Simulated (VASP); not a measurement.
# LuP (Fm-3m) in VASP: notebook

Runs on LuP. Level: LDA. Tasks: single point.

Program: VASP 6.6.1. These are calculated values, not measurements. Logs are shortened: lines on timing, memory, paths and dates and some standing lists are left out, and cuts for length are marked.

**1. The cell of the first run**

The structure is cubic, space group Fm-3m (No. 225). The conventional cell has a = 5.524 Å, b = 5.524 Å, c = 5.524 Å, α = 90.00°, β = 90.00°, γ = 90.00°. Lu (site symmetry m-3m) has 6 P at 2.76 Å within 3.6 Å. P (site symmetry m-3m) has 6 Lu at 2.76 Å within 3.6 Å.

**2. Single point, LDA**

File INCAR:

```
PREC = Accurate
ENCUT = 520
EDIFF = 1E-6
ISMEAR = 1
SIGMA = 0.15
LREAL = F
LASPH = T
NELM = 60
ALGO = Normal
ISIF = 2
LWAVE = F
LCHARG = T
GGA = CA
LELF = T
LVHAR = T
NBANDS = 22
```

File KPOINTS:

```
regular mesh
0
Gamma
  10 10 10
```

File POSCAR:

```
LuP
1.0
    0.0000000000      2.7618574800      2.7618574800
    2.7618574800      0.0000000000      2.7618574800
    2.7618574800      2.7618574800      0.0000000000
Lu P
1 1
Direct
    0.0000000000      0.0000000000      0.0000000000
    0.5000000000      0.5000000000      0.5000000000
```

Potentials or basis: VASP PAW PBE potentials, release 64 (Lu, P).

On the command line:

```bash
cat potpaw_PBE.64/Lu/POTCAR potpaw_PBE.64/P/POTCAR > POTCAR
mpirun -np 1 vasp_std > vasp.out
```

OUTCAR:

```text
PREC = Accurate
   ENCUT = 520
   EDIFF = 1E-6
   ISMEAR = 1
   LREAL = F
   LASPH = T
   NELM = 60
   ISIF = 2
   GGA = CA

 ion  position               nearest neighbor table
   1  0.000  0.000  0.000-   2 2.76   2 2.76   2 2.76   2 2.76   2 2.76   2 2.76
   2  0.500  0.500  0.500-   1 2.76   1 2.76   1 2.76   1 2.76   1 2.76   1 2.76

  LATTYP: Found a face centered cubic cell.
 ALAT       =     5.5237149600

  Lattice vectors:

 A1 = (   0.0000000000,   2.7618574800,   2.7618574800)
 A2 = (   2.7618574800,   0.0000000000,   2.7618574800)
 A3 = (   2.7618574800,   2.7618574800,   0.0000000000)

Analysis of symmetry for initial positions (statically):
=====================================================================
 Subroutine PRICEL returns:
 Original cell was already a primitive cell.

 Routine SETGRP: Setting up the symmetry group for a
 face centered cubic supercell.

 Subroutine GETGRP returns: Found 48 space group operations
 (whereof 48 operations were pure point group operations)
 out of a pool of 48 trial point group operations.

The static configuration has the point symmetry O_h .

Analysis of symmetry for dynamics (positions and initial velocities):
=====================================================================
 Subroutine PRICEL returns:
 Original cell was already a primitive cell.

 Routine SETGRP: Setting up the symmetry group for a
 face centered cubic supercell.

 Subroutine GETGRP returns: Found 48 space group operations
 (whereof 48 operations were pure point group operations)
 out of a pool of 48 trial point group operations.

The dynamic configuration has the point symmetry O_h .

 Subroutine INISYM returns: Found 48 space group operations
 (whereof 48 operations are pure point group operations),
 and found     1 'primitive' translations

----------------------------------------------------------------------------------------

                                     Primitive cell

  volume of cell :      42.1341

  direct lattice vectors                    reciprocal lattice vectors
     0.000000000  2.761857480  2.761857480    -0.181037582  0.181037582  0.181037582
     2.761857480  0.000000000  2.761857480     0.181037582 -0.181037582  0.181037582
     2.761857480  2.761857480  0.000000000     0.181037582  0.181037582 -0.181037582

  length of vectors
     3.905856306  3.905856306  3.905856306     0.313566290  0.313566290  0.313566290

  position of ions in fractional coordinates (direct lattice)
     0.000000000  0.000000000  0.000000000
     0.500000000  0.500000000  0.500000000

  ion indices of the primitive-cell ions
   primitive index   ion index
                 1           1
                 2           2

----------------------------------------------------------------------------------------

 KPOINTS: regular mesh

Automatic generation of k-mesh.
 Grid dimensions read from file:
 generate k-points for:   10   10   10

 Generating k-lattice:

  Cartesian coordinates                     Fractional coordinates (reciprocal lattice)
    -0.018103758  0.018103758  0.018103758     0.100000000  0.000000000  0.000000000
     0.018103758 -0.018103758  0.018103758     0.000000000  0.100000000  0.000000000
     0.018103758  0.018103758 -0.018103758     0.000000000  0.000000000  0.100000000

  Length of vectors
     0.031356629  0.031356629  0.031356629

  Shift w.r.t. Gamma in fractional coordinates (k-lattice)
     0.000000000  0.000000000  0.000000000

 Subroutine IBZKPT returns following result:
 ===========================================

 Found     47 irreducible k-points:

 Following reciprocal coordinates:
            Coordinates               Weight
  0.000000  0.000000  0.000000      1.000000
  0.100000  0.000000  0.000000      8.000000
  0.200000  0.000000  0.000000      8.000000
  0.300000  0.000000  0.000000      8.000000
  0.400000  0.000000  0.000000      8.000000
  0.500000  0.000000  0.000000      4.000000
[... 16 lines left out ...]
  0.300000  0.300000  0.000000      6.000000
  0.400000  0.300000  0.000000     24.000000
 [... further k-points ...]
   k-points           NKPTS =     47   k-points in BZ     NKDIM =     47   number of bands    NBANDS=     22
   number of dos      NEDOS =    301   number of ions     NIONS =      2
   total plane-waves  NPLWV =  27000
   dimension x,y,z NGX =    30 NGY =   30 NGZ =   30
   dimension x,y,z NGXF=    60 NGYF=   60 NGZF=   60
   ions per type =               1   1
   NGX,Y,Z   is equivalent  to a cutoff of  12.77, 12.77, 12.77 a.u.
   NGXF,Y,Z  is equivalent  to a cutoff of  25.54, 25.54, 25.54 a.u.
 SYSTEM =  unknown system
   PREC   = accura    normal or accurate (medium, high low for compatibility)
   ISTART =      0    job   : 0-new  1-cont  2-samecut
   ICHARG =      2    charge: 1-file 2-atom 10-const
   ISPIN  =      1    spin polarized calculation?
   LNONCOLLINEAR =      F non collinear calculations
   LSORBIT =      F    spin-orbit coupling
   LASPH  =      T    aspherical Exc in radial PAW
   ENCUT  =  520.0 eV  38.22 Ry    6.18 a.u.   7.26  7.26  7.26*2*pi/ulx,y,z
   NELM   =     60;   NELMIN=  2; NELMDL= -5     # of ELM steps
   EDIFF  = 0.1E-05   stopping-criterion for ELM
   LREAL  =      F    real-space projection
   EDIFFG = 0.1E-04   stopping-criterion for IOM
   NSW    =      0    number of steps for IOM
   IBRION =     -1    ionic relax: 0-MD 1-quasi-New 2-CG
   NFREE  =      0    steps in history (QN), initial steepest desc. (CG)
   ISIF   =      2    stress and relaxation
   ISYM   =      2    0-nonsym 1-usesym 2-fastsym
   POTIM  = 0.5000    time-step for ionic-motion
   TEBEG  =    0.0;   TEEND  =   0.0 temperature during run
   PSTRESS=    0.0 pullay stress
   NELECT =      30.0000    total number of electrons
   NUPDOWN=      -1.0000    fix difference up-down
   EMIN   =  10.00;   EMAX   =-10.00  energy-range for DOS
   EFERMI =   0.00;   METHOD = LEGACY
   ISMEAR =     1;   SIGMA  =   0.15  broadening in eV -4-tet -1-fermi 0-gaus
   EFERMI_NEDOS =   21; number of points for ismear=-14 and -15
   IALGO  =     38    algorithm
   IMIX   =      4    mixing-type and parameters
     AMIX     =   0.40;   BMIX     =  1.00
     AMIX_MAG =   1.60;   BMIX_MAG =  1.00
  volume/ion in A,a.u.               =      21.07       142.17
  Fermi-wavevector in a.u.,A,eV,Ry     =   1.461854  2.762503 29.075881  2.137017
  Thomas-Fermi vector in A             =   2.578136
   LORBIT       =      0    0 simple, 1 ext, 2 COOP (PROOUT), +10 PAW based schemes
   GGA     = CA    functional components
   LHFCALC =     F    Hartree Fock is set to
   AEXX    =    0.0000 exact exchange contribution
   IVDW    =     0    specifies the selected vdW correction
   LEPSILON=     F    determine dielectric tensor
   LRPA    =     F    only Hartree local field effects (RPA)
 non-spin polarized calculation
 Methfessel and Paxton  Order N= 1 SIGMA  =   0.15
  energy-cutoff  :      520.00
  volume of cell :       42.13
 maximum number of plane-waves:      1158
 NGX is ok and might be reduce to    30
   NGX = 15   NGY = 15   NGZ = 15

 number of electron      29.9999995 magnetization

 Free energy of the ion-electron system (eV)
  ---------------------------------------------------
  ext. energy  EPLUGINS =         0.00000000
  ---------------------------------------------------
  free energy    TOTEN  =       -14.43573100 eV

  energy without entropy =      -14.43474409  energy(sigma->0) =      -14.43540203

 E-fermi :   3.9097     XC(G=0): -11.2415

 val. band max:        3.8639056307   @ k =   0.1000   0.0000   0.0000
 cond. band min:       3.9544142712   @ k =   0.1000   0.1000   0.0000
 fundamental gap:      0.0905086405
 Fermi energy:         3.9096678679

 k-point     1 :       0.0000    0.0000    0.0000
  band No.  band energies     occupation
      1     -51.5346      2.00000
      2     -22.3538      2.00000
      3     -22.3538      2.00000
      4     -22.3538      2.00000
      5      -7.1411      2.00000
      6      -0.7222      2.00000
[... 14 lines left out ...]
     21       8.1197      0.00000
     22      12.6681      0.00000

 k-point     2 :       0.1000    0.0000    0.0000
  band No.  band energies     occupation
      1     -51.5341      2.00000
      2     -22.3724      2.00000
      3     -22.3558      2.00000
      4     -22.3558      2.00000
      5      -6.9991      2.00000
      6      -0.7272      2.00000
[... 14 lines left out ...]
     21       8.8169      0.00000
     22      13.1204      0.00000

 k-point     3 :       0.2000    0.0000    0.0000
  band No.  band energies     occupation
      1     -51.5326      2.00000
      2     -22.4203      2.00000
      3     -22.3610      2.00000
      4     -22.3610      2.00000
      5      -6.5966      2.00000
      6      -0.7421      2.00000
[... 14 lines left out ...]
     21      10.2101      0.00000
     22      13.8893      0.00000

 k-point     4 :       0.3000    0.0000    0.0000
  band No.  band energies     occupation
      1     -51.5309      2.00000
      2     -22.4787      2.00000
      3     -22.3674      2.00000
      4     -22.3674      2.00000
      5      -6.0101      2.00000
      6      -0.7728      2.00000
[... 14 lines left out ...]
     21      10.8358      0.00000
     22      13.5608      0.00000

 k-point     5 :       0.4000    0.0000    0.0000
  band No.  band energies     occupation
      1     -51.5294      2.00000
      2     -22.5251      2.00000
      3     -22.3726      2.00000
      4     -22.3726      2.00000
      5      -5.4050      2.00000
      6      -0.8988      2.00000
[... 417 lines left out ...]
 k-point    22 :      -0.2000    0.2000    0.0000
  band No.  band energies     occupation
      1     -51.5302      2.00000
      2     -22.4685      2.00000
      3     -22.4022      2.00000
      4     -22.3658      2.00000
      5      -5.9011      2.00000
      6      -0.7505      2.00000
[... 14 lines left out ...]
     21      11.5325      0.00000
     22      14.0721      0.00000

 k-point    23 :       0.3000    0.3000    0.0000
  band No.  band energies     occupation
      1     -51.5296      2.00000
      2     -22.4642      2.00000
      3     -22.3960      2.00000
      4     -22.3960      2.00000
      5      -5.9898      2.00000
      6      -0.6963      2.00000
[... 14 lines left out ...]
     21      11.7290      0.00000
     22      14.5731      0.00000

 k-point    24 :       0.4000    0.3000    0.0000
  band No.  band energies     occupation
      1     -51.5285      2.00000
      2     -22.4872      2.00000
      3     -22.4084      2.00000
      4     -22.4030      2.00000
      5      -5.7497      2.00000
      6      -0.7009      2.00000
[... 14 lines left out ...]
     21      10.7607      0.00000
     22      13.9639      0.00000

 [... further k-points ...]
[... 5 lines left out ...]
  --------------------------------------------------------------------------------------
  -------------------------------------------------------------------------------------
  Total       -1.5438490     -1.5438490     -1.5438490      0.0000000      0.0000000      0.0000000
  in kB      -58.7058830    -58.7058830    -58.7058830      0.0000000      0.0000000      0.0000000
  external PRESSURE =     -58.7058830 kB  Pullay stress =       0.0000000 kB

 VOLUME and BASIS-vectors are now :
 -----------------------------------------------------------------------------
  energy-cutoff  :      520.00
  volume of cell :       42.13
      direct lattice vectors                 reciprocal lattice vectors
     0.000000000  2.761857480  2.761857480    -0.181037582  0.181037582  0.181037582
     2.761857480  0.000000000  2.761857480     0.181037582 -0.181037582  0.181037582
     2.761857480  2.761857480  0.000000000     0.181037582  0.181037582 -0.181037582

 POSITION                                       TOTAL-FORCE (eV/Angst)
 -----------------------------------------------------------------------------------
      0.00000      0.00000      0.00000         0.000000      0.000000      0.000000
      2.76186      2.76186      2.76186        -0.000000     -0.000000     -0.000000
 -----------------------------------------------------------------------------------
    total drift:                               -0.000000      0.000000      0.000000

  FREE ENERGIE OF THE ION-ELECTRON SYSTEM (eV)
  ---------------------------------------------------
  free  energy   TOTEN  =       -14.4357309952 eV

  energy  without entropy=      -14.4347440851  energy(sigma->0) =      -14.43540203
```

Run time: 38 s. Hardware: 1 thread of Intel Xeon Platinum 8259CL at 2.50GHz (Skylake/Cascade Lake), shared host; peak memory 0.19 GiB.

Results:

* Free energy: -14.4357 eV
* Pressure: -5.9 GPa
* Band gap on the k mesh: zero (bands 15 and 16 overlap by 1.26 eV)

Levels at points of the mesh, in eV from the Fermi level:
```tsv
k point	band 12	band 13	band 14	band 15	band 16	band 17	band 18	band 19
(0.00, 0.00, 0.00)	-4.53	0.59	0.59	0.59	1.47	1.47	1.47	2.34
(0.50, 0.00, 0.00)	-4.53	-4.51	-2.17	-2.17	4.04	4.55	4.55	4.62
(0.50, 0.50, 0.00)	-4.54	-3.10	-0.75	-0.75	-0.67	3.19	3.61	5.51
```

Caveat: the cell stands under tension; the PAW data sets were made with another functional, which shifts forces and pressure a little; spin-orbit coupling is left out, which moves the levels of the heavy elements.

**3. Single point, LDA**

File INCAR:

```
SYSTEM = LuP
ALGO     = Normal         ! electronic algorithm
EDIFF    = 1E-6           ! SCF threshold, eV
ENCUT    = 520            ! plane-wave cutoff, eV
GGA      = CA             ! functional
ISIF     = 2              ! what is computed and relaxed
ISMEAR   = 1              ! smearing method
LASPH    = .True.         ! aspherical terms in the spheres
LCHARG   = .False.        ! write CHGCAR
LREAL    = .False.        ! projectors in reciprocal space
LWAVE    = .False.        ! write WAVECAR
NBANDS   = 22             ! bands
NELM     = 100            ! most SCF steps
PREC     = Accurate       ! precision mode
SIGMA    = 0.15           ! smearing width, eV
```

File KPOINTS:

```
k-points
0
Gamma
  10 10 10
  0 0 0
```

POSCAR is that of step 2.

Potentials or basis: VASP PAW PBE potentials, release 64 (Lu, P).

On the command line:

```bash
cat potpaw_PBE.64/Lu/POTCAR potpaw_PBE.64/P/POTCAR > POTCAR
mpirun -np 1 vasp_std > vasp.out
```

OUTCAR:

```text
SYSTEM = LuP
   EDIFF = 1E-6
   ENCUT = 520
   GGA = CA
   ISIF = 2
   ISMEAR = 1
   LASPH = .True.
   LREAL = .False.
   NELM = 100
   PREC = Accurate

 ion  position               nearest neighbor table
   1  0.000  0.000  0.000-   2 2.76   2 2.76   2 2.76   2 2.76   2 2.76   2 2.76
   2  0.500  0.500  0.500-   1 2.76   1 2.76   1 2.76   1 2.76   1 2.76   1 2.76

  LATTYP: Found a face centered cubic cell.
 ALAT       =     5.5237149600

  Lattice vectors:

 A1 = (   0.0000000000,   2.7618574800,   2.7618574800)
 A2 = (   2.7618574800,   0.0000000000,   2.7618574800)
[... 189 lines left out ...]
      4     -22.3538      2.00000
      5      -7.1411      2.00000
      6      -0.7222      2.00000
[... 589 lines left out ...]
     21      10.7607      0.00000
     22      13.9639      0.00000

 [... further k-points ...]
[... 5 lines left out ...]
  --------------------------------------------------------------------------------------
  -------------------------------------------------------------------------------------
  Total       -1.5438490     -1.5438490     -1.5438490      0.0000000      0.0000000      0.0000000
  in kB      -58.7058830    -58.7058830    -58.7058830      0.0000000      0.0000000      0.0000000
  external PRESSURE =     -58.7058830 kB  Pullay stress =       0.0000000 kB

 VOLUME and BASIS-vectors are now :
 -----------------------------------------------------------------------------
  energy-cutoff  :      520.00
  volume of cell :       42.13
      direct lattice vectors                 reciprocal lattice vectors
     0.000000000  2.761857480  2.761857480    -0.181037582  0.181037582  0.181037582
     2.761857480  0.000000000  2.761857480     0.181037582 -0.181037582  0.181037582
     2.761857480  2.761857480  0.000000000     0.181037582  0.181037582 -0.181037582

 POSITION                                       TOTAL-FORCE (eV/Angst)
 -----------------------------------------------------------------------------------
      0.00000      0.00000      0.00000         0.000000      0.000000      0.000000
      2.76186      2.76186      2.76186        -0.000000     -0.000000     -0.000000
 -----------------------------------------------------------------------------------
    total drift:                               -0.000000      0.000000      0.000000

  FREE ENERGIE OF THE ION-ELECTRON SYSTEM (eV)
  ---------------------------------------------------
  free  energy   TOTEN  =       -14.4357309952 eV

  energy  without entropy=      -14.4347440851  energy(sigma->0) =      -14.43540203
```

OSZICAR:

```text
N       E                     dE             d eps       ncg     rms          rms(c)
DAV:   1     0.126938331973E+03    0.12694E+03   -0.12015E+04  2794   0.435E+03
DAV:   2    -0.425571720917E+01   -0.13119E+03   -0.12495E+03  2352   0.460E+02
DAV:   3    -0.146361321677E+02   -0.10380E+02   -0.10232E+02  2370   0.811E+01
DAV:   4    -0.150220102522E+02   -0.38588E+00   -0.38433E+00  2938   0.141E+01
DAV:   5    -0.150327027991E+02   -0.10693E-01   -0.10690E-01  2604   0.221E+00    0.653E+00
DAV:   6    -0.144644840124E+02    0.56822E+00   -0.12978E+00  3500   0.502E+01    0.326E+00
DAV:   7    -0.144433926863E+02    0.21091E-01   -0.35509E-01  2542   0.413E+00    0.143E+00
DAV:   8    -0.144358517731E+02    0.75409E-02   -0.34806E-02  3358   0.224E+00    0.237E-01
DAV:   9    -0.144356520250E+02    0.19975E-03   -0.24667E-03  3348   0.777E-01    0.939E-02
DAV:  10    -0.144357244507E+02   -0.72426E-04   -0.29590E-04  2964   0.117E-01    0.368E-02
DAV:  11    -0.144357314191E+02   -0.69684E-05   -0.33756E-05  3410   0.768E-02    0.701E-03
DAV:  12    -0.144357309952E+02    0.42395E-06   -0.23408E-06  2206   0.265E-02
   1 F= -.14435731E+02 E0= -.14435402E+02  d E =-.986910E-03
```

Wall time 36 s (1 thread of Intel Xeon Platinum 8259CL at 2.50GHz (Skylake/Cascade Lake), shared host); peak memory 0.19 GiB.

What came out:

* Free energy: -14.4357 eV
* Pressure: -5.9 GPa
* Band gap on the k mesh: zero (bands 15 and 16 overlap by 1.26 eV)

Caveat: the cell stands under tension; the PAW data sets were made with another functional, which shifts forces and pressure a little; spin-orbit coupling is left out, which moves the levels of the heavy elements.
